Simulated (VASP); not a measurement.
# CaNi3 (R-3m) in VASP: single point with PBEsol

Aim: the single point of CaNi3 with PBEsol.

Everything below comes from runs of VASP 6.6.1. Logs are shortened: lines on timing, memory, paths and dates and some standing lists are left out, and cuts for length are marked.

**1. The cell of the first run**

The structure is trigonal, space group R-3m (No. 166). Conventional cell: a = 4.977 Å, b = 4.977 Å, c = 23.991 Å, α = 90.00°, β = 90.00°, γ = 120.00°. Ca (site symmetry 3m) has 12 Ni at 2.87 to 3.05 Å and 4 Ca at 3.14 to 3.37 Å within 3.8 Å. Within 3.8 Å of Ca (site symmetry -3m) lie 18 Ni at 2.87 to 3.16 Å and 2 Ca at 3.37 Å. Within 3.2 Å of Ni (site symmetry m) lie 7 Ni at 2.41 to 2.50 Å and 5 Ca at 2.87 to 3.16 Å. Ni (site symmetry 3m) has 9 Ni at 2.41 to 2.87 Å and 3 Ca at 2.87 Å within 3.2 Å. Within 3.3 Å of Ni (site symmetry -3m) lie 6 Ni at 2.50 Å and 6 Ca at 2.94 Å.

**2. Single point, PBEsol, collinear spin, ferromagnetic start**

The input, INCAR:

```
SYSTEM = CaNi3
ALGO = Normal ; EDIFF = 1E-6
ENCUT = 520 ; GGA = PS
ISIF = 2 ; ISMEAR = 0
ISPIN = 2 ; KPAR = 4
LASPH = .True. ; LCHARG = .True.
LMAXMIX = 4 ; LORBIT = 11
LREAL = .False. ; LVHAR = .True.
LWAVE = .False. ; MAGMOM = 0 0 0 2 2 2 2 2 2 2 2 2
NBANDS = 76 ; NELM = 150
PREC = Accurate ; SIGMA = 0.1
```

The input, KPOINTS:

```
k-points
0
Gamma
  6 6 6
  0 0 0
```

The input, POSCAR:

```
CaNi3
1.0
    2.4885700697      1.4367765996      7.9970610000
   -2.4885700697      1.4367765996      7.9970610000
    0.0000000000     -2.8735531992      7.9970610000
Ca Ni
3 9
Direct
    0.8596946700      0.8596946700      0.8596946700
    0.1403053300      0.1403053300      0.1403053300
    0.0000000000      0.0000000000      0.0000000000
    0.9173450000      0.4198005000      0.4198005000
    0.4198005000      0.4198005000      0.9173450000
    0.4198005000      0.9173450000      0.4198005000
    0.0826550000      0.5801995000      0.5801995000
    0.5801995000      0.5801995000      0.0826550000
    0.5801995000      0.0826550000      0.5801995000
    0.6674666700      0.6674666700      0.6674666700
    0.3325333300      0.3325333300      0.3325333300
    0.5000000000      0.5000000000      0.5000000000
```

Potentials or basis: VASP PAW PBE potentials, release 64 (Ca_sv, Ni).

Command:

```
$ cat potpaw_PBE.64/Ca_sv/POTCAR potpaw_PBE.64/Ni/POTCAR > POTCAR
$ mpirun -np 4 vasp_std > vasp.out
```

OUTCAR:

```text
SYSTEM = CaNi3
   EDIFF = 1E-6
   ENCUT = 520
   GGA = PS
   ISIF = 2
   ISMEAR = 0
   ISPIN = 2
   LASPH = .True.
   LORBIT = 11
   LREAL = .False.
   NELM = 150
   PREC = Accurate

 ion  position               nearest neighbor table
   1  0.860  0.860  0.860-   4 2.87   6 2.87   6 2.87   4 2.87   5 2.87   5 2.87  12 2.94  12 2.94
                            12 2.94   8 3.05   7 3.05   9 3.05   2 3.14   2 3.14   2 3.14
   2  0.140  0.140  0.140-   7 2.87   9 2.87   7 2.87   9 2.87   8 2.87   8 2.87  12 2.94  12 2.94
                            12 2.94   5 3.05   6 3.05   4 3.05   1 3.14   1 3.14   1 3.14
   3  0.000  0.000  0.000-  10 2.87  11 2.87  10 2.87  10 2.87  11 2.87  11 2.87
   4  0.917  0.420  0.420-  11 2.41  10 2.43   5 2.48   6 2.48   5 2.50   6 2.50  12 2.50   1 2.87
                             1 2.87   2 3.05
   5  0.420  0.420  0.917-  11 2.41  10 2.43   4 2.48   6 2.48   6 2.50   4 2.50  12 2.50   1 2.87
                             1 2.87   2 3.05
   6  0.420  0.917  0.420-  11 2.41  10 2.43   5 2.48   4 2.48   5 2.50   4 2.50  12 2.50   1 2.87
                             1 2.87   2 3.05
   7  0.083  0.580  0.580-  10 2.41  11 2.43   8 2.48   9 2.48   8 2.50   9 2.50  12 2.50   2 2.87
                             2 2.87   1 3.05
   8  0.580  0.580  0.083-  10 2.41  11 2.43   7 2.48   9 2.48   7 2.50   9 2.50  12 2.50   2 2.87
                             2 2.87   1 3.05
   9  0.580  0.083  0.580-  10 2.41  11 2.43   8 2.48   7 2.48   8 2.50   7 2.50  12 2.50   2 2.87
                             2 2.87   1 3.05
  10  0.667  0.667  0.667-   8 2.41   7 2.41   9 2.41   5 2.43   6 2.43   4 2.43   3 2.87   3 2.87
                             3 2.87  11 2.87  11 2.87  11 2.87
  11  0.333  0.333  0.333-   5 2.41   4 2.41   6 2.41   8 2.43   7 2.43   9 2.43   3 2.87   3 2.87
                             3 2.87  10 2.87  10 2.87  10 2.87
  12  0.500  0.500  0.500-   5 2.50   8 2.50   6 2.50   7 2.50   4 2.50   9 2.50   2 2.94   1 2.94
                             2 2.94   2 2.94   1 2.94   1 2.94

  LATTYP: Found a trigonal (rhomboedric) cell.
 ALAT       =     8.4976639512
 COS(alpha) =     0.8284737323

  Lattice vectors:

 A1 = (   2.4885700697,   1.4367765996,   7.9970610000)
 A2 = (  -2.4885700697,   1.4367765996,   7.9970610000)
 A3 = (   0.0000000000,  -2.8735531992,   7.9970610000)

Analysis of symmetry for initial positions (statically):
=====================================================================
 Subroutine PRICEL returns:
 Original cell was already a primitive cell.

 Routine SETGRP: Setting up the symmetry group for a
 trigonal (rhombohedral) supercell.

 Subroutine GETGRP returns: Found 12 space group operations
 (whereof 12 operations were pure point group operations)
 out of a pool of 12 trial point group operations.

The static configuration has the point symmetry D_3d.

Analysis of symmetry for dynamics (positions and initial velocities):
=====================================================================
 Subroutine PRICEL returns:
 Original cell was already a primitive cell.

 Routine SETGRP: Setting up the symmetry group for a
 trigonal (rhombohedral) supercell.

 Subroutine GETGRP returns: Found 12 space group operations
 (whereof 12 operations were pure point group operations)
 out of a pool of 12 trial point group operations.

The dynamic configuration has the point symmetry D_3d.

Analysis of structural, dynamic, and magnetic symmetry:
=====================================================================
 Subroutine PRICEL returns:
 Original cell was already a primitive cell.

 Routine SETGRP: Setting up the symmetry group for a
 trigonal (rhombohedral) supercell.

 Subroutine GETGRP returns: Found 12 space group operations
 (whereof 12 operations were pure point group operations)
 out of a pool of 12 trial point group operations.

The overall configuration has the point symmetry D_3d.

 Subroutine INISYM returns: Found 12 space group operations
 (whereof 12 operations are pure point group operations),
 and found     1 'primitive' translations

----------------------------------------------------------------------------------------

                                     Primitive cell

  volume of cell :     171.5619

  direct lattice vectors                    reciprocal lattice vectors
     2.488570070  1.436776600  7.997061000     0.200918594  0.116000404  0.041681980
    -2.488570070  1.436776600  7.997061000    -0.200918594  0.116000404  0.041681980
     0.000000000 -2.873553199  7.997061000     0.000000000 -0.232000809  0.041681980

  length of vectors
[... 110 lines left out ...]
   POTIM  = 0.5000    time-step for ionic-motion
   TEBEG  =    0.0;   TEEND  =   0.0 temperature during run
   PSTRESS=    0.0 pullay stress
   NELECT =     120.0000    total number of electrons
   NUPDOWN=      -1.0000    fix difference up-down
   EMIN   =  10.00;   EMAX   =-10.00  energy-range for DOS
   EFERMI =   0.00;   METHOD = LEGACY
   ISMEAR =     0;   SIGMA  =   0.10  broadening in eV -4-tet -1-fermi 0-gaus
   EFERMI_NEDOS =   21; number of points for ismear=-14 and -15
   IALGO  =     38    algorithm
   IMIX   =      4    mixing-type and parameters
     AMIX     =   0.40;   BMIX     =  1.00
     AMIX_MAG =   1.60;   BMIX_MAG =  1.00
  volume/ion in A,a.u.               =      14.30        96.48
  Fermi-wavevector in a.u.,A,eV,Ry     =   1.453210  2.746168 28.733038  2.111819
  Thomas-Fermi vector in A             =   2.570503
   LORBIT       =     11    0 simple, 1 ext, 2 COOP (PROOUT), +10 PAW based schemes
   GGA     = PS    functional components
   LHFCALC =     F    Hartree Fock is set to
   AEXX    =    0.0000 exact exchange contribution
   IVDW    =     0    specifies the selected vdW correction
   LEPSILON=     F    determine dielectric tensor
   LRPA    =     F    only Hartree local field effects (RPA)
 spin polarized calculation
 Gauss-broadening in eV      SIGMA  =   0.10
  energy-cutoff  :      520.00
  volume of cell :      171.56
 maximum number of plane-waves:      4638
   NGX = 31   NGY = 31   NGZ = 31

 number of electron     119.9999976 magnetization      10.9947514

 number of electron     119.9999979 magnetization       2.2785309

 Free energy of the ion-electron system (eV)
  ---------------------------------------------------
  ext. energy  EPLUGINS =         0.00000000
  ---------------------------------------------------
  free energy    TOTEN  =       -63.38738810 eV

  energy without entropy =      -63.33908074  energy(sigma->0) =      -63.36323442

 E-fermi :   6.6259     XC(G=0): -11.8883

 val. band max:        6.6252298439   @ k =  -0.3333   0.3333   0.1667
 cond. band min:       6.6301937777   @ k =   0.5000   0.5000   0.3333
 fundamental gap:      0.0049639338
 Fermi energy:         6.6258503669

 spin component 1

 k-point     1 :       0.0000    0.0000    0.0000
  band No.  band energies     occupation
      1     -33.0779      1.00000
      2     -32.9956      1.00000
      3     -32.9652      1.00000
      4     -14.3986      1.00000
      5     -14.3986      1.00000
      6     -14.3521      1.00000
[... 1789 lines left out ...]
     71       9.9010      0.00000
     72      10.0433      0.00000

 [... further k-points ...]

 spin component 2

 k-point     1 :       0.0000    0.0000    0.0000
  band No.  band energies     occupation
      1     -33.0987      1.00000
      2     -33.0114      1.00000
      3     -32.9856      1.00000
      4     -14.4228      1.00000
      5     -14.4228      1.00000
      6     -14.3739      1.00000
[... 1789 lines left out ...]
     71       9.9430      0.00000
     72      10.0693      0.00000

 [... further k-points ...]

 [bands above 72 left out]

------------------------ aborting loop because EDIFF is reached ----------------------------------------

  FORCE on cell =-STRESS in cart. coord.  units (eV):
  Direction    XX          YY          ZZ          XY          YZ          ZX
  --------------------------------------------------------------------------------------
  -------------------------------------------------------------------------------------
  Total       -3.7276047     -3.7276047     -2.7688534      0.0000000      0.0000000      0.0000000
  in kB      -34.8112525    -34.8112525    -25.8576926      0.0000000      0.0000000      0.0000000
  external PRESSURE =     -31.8267325 kB  Pullay stress =       0.0000000 kB

 VOLUME and BASIS-vectors are now :
 -----------------------------------------------------------------------------
  energy-cutoff  :      520.00
  volume of cell :      171.56
      direct lattice vectors                 reciprocal lattice vectors
     2.488570070  1.436776600  7.997061000     0.200918594  0.116000404  0.041681980
    -2.488570070  1.436776600  7.997061000    -0.200918594  0.116000404  0.041681980
     0.000000000 -2.873553199  7.997061000     0.000000000 -0.232000809  0.041681980

 POSITION                                       TOTAL-FORCE (eV/Angst)
 -----------------------------------------------------------------------------------
      0.00000      0.00000     20.62509        -0.000000      0.000000      0.014980
      0.00000      0.00000      3.36609        -0.000000      0.000000     -0.014980
      0.00000      0.00000      0.00000        -0.000000      0.000000      0.000000
      1.23817      0.71486     14.05040        -0.032575     -0.018807      0.066277
      0.00000     -1.42972     14.05040        -0.000000      0.037615      0.066277
     -1.23817      0.71486     14.05040         0.032575     -0.018807      0.066277
     -1.23817     -0.71486      9.94078         0.032575      0.018807     -0.066277
      0.00000      1.42972      9.94078        -0.000000     -0.037615     -0.066277
      1.23817     -0.71486      9.94078        -0.032575      0.018807     -0.066277
      0.00000      0.00000     16.01332        -0.000000      0.000000      0.035369
      0.00000      0.00000      7.97787        -0.000000      0.000000     -0.035369
      0.00000      0.00000     11.99559         0.000000      0.000000      0.000000
 -----------------------------------------------------------------------------------
    total drift:                               -0.000000     -0.000000      0.000000

  FREE ENERGIE OF THE ION-ELECTRON SYSTEM (eV)
  ---------------------------------------------------
  free  energy   TOTEN  =       -63.3873880961 eV

  energy  without entropy=      -63.3390807380  energy(sigma->0) =      -63.36323442

 total charge

# of ion       s       p       d       tot
------------------------------------------
    1        2.076   5.858   0.350   8.284
    2        2.076   5.858   0.350   8.284
    3        2.060   5.858   0.300   8.218
    4        0.535   0.414   8.341   9.290
    5        0.535   0.414   8.341   9.290
    6        0.535   0.414   8.341   9.290
    7        0.535   0.414   8.341   9.290
    8        0.535   0.414   8.341   9.290
    9        0.535   0.414   8.341   9.290
   10        0.514   0.417   8.358   9.289
   11        0.514   0.417   8.358   9.289
   12        0.535   0.383   8.355   9.274
--------------------------------------------------
tot         10.986  21.274  76.114 108.374

 magnetization (x)

# of ion       s       p       d       tot
------------------------------------------
    1       -0.002  -0.004  -0.019  -0.025
    2       -0.002  -0.004  -0.019  -0.025
    3       -0.001  -0.004  -0.014  -0.019
    4       -0.003  -0.010   0.295   0.282
    5       -0.003  -0.010   0.295   0.282
    6       -0.003  -0.010   0.295   0.282
    7       -0.003  -0.010   0.295   0.282
    8       -0.003  -0.010   0.295   0.282
    9       -0.003  -0.010   0.295   0.282
   10       -0.001  -0.010   0.349   0.338
   11       -0.001  -0.010   0.349   0.338
   12       -0.003  -0.013   0.180   0.163
--------------------------------------------------
tot         -0.029  -0.103   2.596   2.464
```

Run time: 14 min. Hardware: 4 MPI ranks of Intel Xeon Platinum 8259CL at 2.50GHz (Skylake/Cascade Lake), shared host; peak memory 1.2 GiB.

What came out:

```
Free energy                                           : -63.3874 eV
Pressure                                              : -3.2 GPa
Largest force                                         : 0.076 eV/Å
Net moment                                            : 2.28 μB per cell
Site moments                                          : Ca -0.03, -0.02; Ni +0.28, +0.34, +0.16 μB
Valence electrons inside the program's atomic spheres : Ca 8.28, 8.22; Ni 9.29, 9.27
```

Forces in eV/Å, atoms in the order of the input:
```
Ca   0.000  0.000  0.015
Ca   0.000  0.000 -0.015
Ca   0.000  0.000  0.000
Ni  -0.033 -0.019  0.066
Ni   0.000  0.038  0.066
Ni   0.033 -0.019  0.066
Ni   0.033  0.019 -0.066
Ni   0.000 -0.038 -0.066
Ni  -0.033  0.019 -0.066
Ni   0.000  0.000  0.035
Ni   0.000  0.000 -0.035
Ni   0.000  0.000  0.000
```

Levels at points of the mesh, in eV from the Fermi level:
Spin up:
```csv
k point,band 59,band 60,band 61,band 62,band 63,band 64
"(0.00, 0.00, 0.00)",-0.07,-0.07,0.91,0.92,1.10,1.42
"(0.50, 0.00, 0.00)",-0.49,-0.47,-0.14,0.54,0.66,1.23
"(0.50, 0.50, 0.00)",-0.52,-0.31,-0.07,0.47,0.57,1.08
"(0.50, 0.50, 0.50)",-0.09,-0.07,-0.07,0.87,0.98,0.98
```
Spin down:
| k point | band 57 | band 58 | band 59 | band 60 | band 61 | band 62 |
| --- | --- | --- | --- | --- | --- | --- |
| (0.00, 0.00, 0.00) | 0.14 | 0.14 | 0.37 | 0.37 | 0.90 | 0.95 |
| (0.50, 0.00, 0.00) | -0.31 | -0.29 | -0.17 | -0.12 | 0.28 | 0.71 |
| (0.50, 0.50, 0.00) | -0.42 | -0.26 | -0.23 | 0.13 | 0.31 | 0.62 |
| (0.50, 0.50, 0.50) | -0.22 | 0.27 | 0.27 | 0.37 | 0.37 | 0.87 |

Caveat: the PAW data sets were made with another functional, which shifts forces and pressure a little.
